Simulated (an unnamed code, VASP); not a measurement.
# Cross-check of BP between VASP and the unnamed code, part 2 of 2

Aim: how closely do two programs agree when they are given the same cell, functional and k mesh? Of the first pair: The structure shown is the end of the unnamed-code relaxation below.

VASP 6.6.1 and the unnamed code.

So far. Step 3 (VASP: single point, PBE, cell relaxed in part, pair 1): The run ends at a pressure of 1.08 GPa, with forces up to 5.6e-4 eV/Å.

### Step 6. VASP: single point, PBE, cell relaxed in part, pair 2 (continued)

Level of this step: PBE; plane waves and PAW (B, P) (VASP).

Numbers of over 12 decimals in the logs are rounded to 6 here.

Parts of OUTCAR (step 6):

```text
  Total        0.5429279      0.5429279     -0.0314135      0.5745009      0.0000000      0.0000000
  in kB       37.5652203     37.5652203     -2.1735010     39.7497541      0.0000000      0.0000000
  external PRESSURE =      24.3189799 kB  Pullay stress =       0.0000000 kB

 POSITION                                       TOTAL-FORCE (eV/Angst)
 -----------------------------------------------------------------------------------
      2.22862      2.22862      0.00406        -0.000000     -0.000000     -0.001226
      3.34294      3.34294      3.42157         0.000000      0.000000      0.001226
 -----------------------------------------------------------------------------------
    total drift:                                0.000000      0.000000     -0.000031

  FREE ENERGIE OF THE ION-ELECTRON SYSTEM (eV)
  ---------------------------------------------------
  free  energy   TOTEN  =       -12.9196719864 eV

  energy  without entropy=      -12.9196719864  energy(sigma->0) =      -12.91967199

[... 1 part as in an earlier step ...]

[... 2 further parts left out ...]
[key lines of the parts left out:]
E-fermi :   8.1938
```

The run ends at a pressure of 2.43 GPa, with forces up to 0.0012 eV/Å.

### Step 7. Comparison

Compared:

```csv
quantity,unnamed code,VASP,difference
pressure (GPa),2.65,2.43,+0.22
gap on the k mesh (eV),1.021,1.016,+0.005
```

A gap on the mesh is an upper bound, since the band edges may lie between its points.

### Step 8. The unnamed code: relaxation, PBE

The two programs are compared at the cell with which this relaxation starts, whose forces are those of its first step. The cell compared in this pair holds 22.73 Å³, against 23.16 Å³ for the pair before.

The structure compared here is the start of the unnamed-code relaxation; VASP solves that cell, so the two are compared at the walk's first step.

Contents of input.yaml:

```yaml
crystal:
  lattice:
    - [-0.0460241526, 2.229165401, 2.288572509]
    - [2.229165401, -0.0460241526, 2.288572509]
    - [2.1831412483, 2.1831412483, 0.0]
  atoms:
    - { symbol: B, position: [0.0013628009, 0.0013628009, -0.0013628009] }
    - { symbol: P, position: [0.7486371991, 0.7486371991, 0.7513628009] }
  conventional_axes: [[0, 0, 1], [1, -1, 0], [1, 1, -1]]
kpoints:
  mp_grid: { grid: [12, 12, 12] }
hamiltonian:
  xc: pbe
  pseudopotentials: { kind: paw, paw: { folder: soft_1 } }
scf:
  occupations: { method: gaussian, width: 0.02 }
output:
  forces: true
  stress: true
  eigenvalues: true
relax:
  adjacent_minimum: "off"
  f_tol: 0.001
  max_steps: 60
  cell: { stress_tol: 0.01, fix: [a, angles] }
```

Run with:

```bash
dft run input.yaml --threads 4 --pin off --max-ram 10240MiB --backend cpu --events-out ev --progress --plain --runs-dir out
```

Log:

```text
[...]
Crystal: 2 atoms, lattice volume = 22.735 Å³
Basis set: ecut = 420 eV, 443 PW (Γ), exchange–correlation on 48×48×48 points (8 copies of the dense FFT grid, shifted against one another)
Bands: 8, of which v1, the nominal top of the filled ones, is band 4 counted from 1 (3 counted from 0)
Symmetry: 4 space group operations
[...]
k-points: 280 of 1728 (time reversal used)
[...]
--- Band table (eV; the first three rows and the last of 280) ---
[...]
--- Relaxed structure (5 steps of the walk, 5 accepted, 1 SCFs on fresh bases) ---
[...]
cell:  # Å, volume = 22.7857 Å³
    - [-0.046220, 2.229362, 2.293288]
    - [2.229362, -0.046220, 2.293288]
    - [2.1831412483, 2.1831412483, -4.769660013389093e-11]
  atoms:
    - { symbol: B, position: [0.00186681, 0.00186681, -0.00186681] }
    - { symbol: P, position: [0.748133, 0.748133, 0.751867] }
[key lines of the parts left out:]
SCF converged after 5 iterations
Free energy (F): -912.400529 eV
Fermi energy:    10.295139 eV
P = ⅓ Tr σ = 5.5896 GPa (55.896 kbar)
```

It took 8.9 s on 4 threads of Arm Neoverse V2, shared host; peak memory 0.38 GiB.

### Step 9. VASP: single point, PBE, start cell, pair 3

The same cell, functional, mesh and smearing now go to VASP, with its own data sets.

Contents of INCAR:

```
SYSTEM = BP
PREC = Accurate
ENCUT = 420
EDIFF = 1E-06
NELM = 120
ISMEAR = 0
SIGMA = 0.02
LREAL = .FALSE.
ALGO = Normal
GGA = PE
NBANDS = 10
LORBIT = 11
LWAVE = .FALSE.
LCHARG = .FALSE.
ISIF = 2
LASPH = .TRUE.
GGA_COMPAT = .FALSE.
EFERMI = MIDGAP
KPAR = 2
```

Contents of POSCAR:

```
BP
1.0
   -0.0460240000      2.2291650000      2.2885730000
    2.2291650000     -0.0460240000      2.2885730000
    2.1831410000      2.1831410000      0.0000000000
B P
1 1
Direct
    0.0013628580      0.0013628580      0.9986371420
    0.7486370328      0.7486370328      0.7513631963
```

Contents of KPOINTS:

```
Automatic mesh
0
Gamma
12 12 12
0 0 0
```

PAW data sets: B and P (PBE family, release 64).

Run with:

```bash
mpirun -np 2 vasp_std
```

Log:

```text
[... set-up lines as in an earlier step ...]
 entering main loop
       N       E                     dE             d eps       ncg     rms          rms(c)
DAV:   1     0.588211021828E+01    0.58821E+01   -0.35825E+03  5624   0.610E+02
DAV:   2    -0.132117511550E+02   -0.19094E+02   -0.18120E+02  7762   0.100E+02
DAV:   3    -0.136510498446E+02   -0.43930E+00   -0.43850E+00  6928   0.142E+01
DAV:   4    -0.136527771853E+02   -0.17273E-02   -0.17271E-02  6862   0.990E-01
[...]
DAV:  11    -0.128832711435E+02   -0.82728E-05   -0.89804E-06  7228   0.221E-02    0.299E-02
DAV:  12    -0.128832724283E+02   -0.12848E-05   -0.30748E-06  6292   0.106E-02    0.477E-03
DAV:  13    -0.128832724286E+02   -0.35004E-09   -0.12224E-07  3058   0.252E-03
   1 F= -.12883272E+02 E0= -.12883272E+02  d E =0.000000E+00
```

From OUTCAR (step 9):

```text
  Total        1.1984870      1.1984870      0.0911472      1.2285791      0.0000000      0.0000000
  in kB       84.4597666     84.4597666      6.4233271     86.5804144      0.0000000      0.0000000
  external PRESSURE =      58.4476201 kB  Pullay stress =       0.0000000 kB

 POSITION                                       TOTAL-FORCE (eV/Angst)
 -----------------------------------------------------------------------------------
      2.18314      2.18314      0.00624         0.000000      0.000000      0.093405
      3.27471      3.27471      3.42662         0.000000      0.000000     -0.093405
 -----------------------------------------------------------------------------------
    total drift:                               -0.000093     -0.000093     -0.000108

  FREE ENERGIE OF THE ION-ELECTRON SYSTEM (eV)
  ---------------------------------------------------
  free  energy   TOTEN  =       -12.8832724286 eV

  energy  without entropy=      -12.8832724286  energy(sigma->0) =      -12.88327243

[... 1 part as in an earlier step ...]

[... 2 further parts left out ...]
[key lines of the parts left out:]
E-fermi :   8.4439
```

The run ends at a pressure of 5.84 GPa, with forces up to 0.093 eV/Å.

### Step 10. Differences

Forces (eV/Å; atoms numbered as in POSCAR):

```csv
atom,"unnamed code x, y, z","VASP x, y, z"
B1,"0.000, 0.000, 0.095","0.000, 0.000, 0.093"
P2,"0.000, 0.000, -0.095","0.000, 0.000, -0.093"
```

The forces differ by 1.2 meV/Å r.m.s., which is 2.2 % of the r.m.s. force of 0.054 eV/Å (both taken over all components).

### Step 11. Outcome

```
difference in gap on the k mesh (single point, PBE, cell relaxed in part, pair 1) : 0.0046 eV
difference in gap on the k mesh (single point, PBE, cell relaxed in part, pair 2) : 0.0051 eV
r.m.s. force difference (single point, PBE, start cell, pair 3)                   : 1.2 meV/Å
```

What this shows: The r.m.s. force difference is 1.2 meV/Å (single point, PBE, start cell, pair 3), within the 12 meV/Å picked in this series as the mark of a large difference. 13 further pairs of this series are not shown here. Such differences can come from data sets, numerical settings and the points named under the comparisons, not from the functional's error against experiment.

[Lines on the potential files, build, host, timing and source positions are cut from VASP's logs without a mark.]

[Logs are printed without paths, hosts, clocks, repeated set-up lines and the standing remarks that a program may print on its own settings, such as how far it seeks lower states.]

[Hosts, paths, dates, database ids (printed as entryN), source tags and the programs' standing remarks are cut or masked in the printed files.]

[VASP runs that did not converge can be left out without a line of their own.]
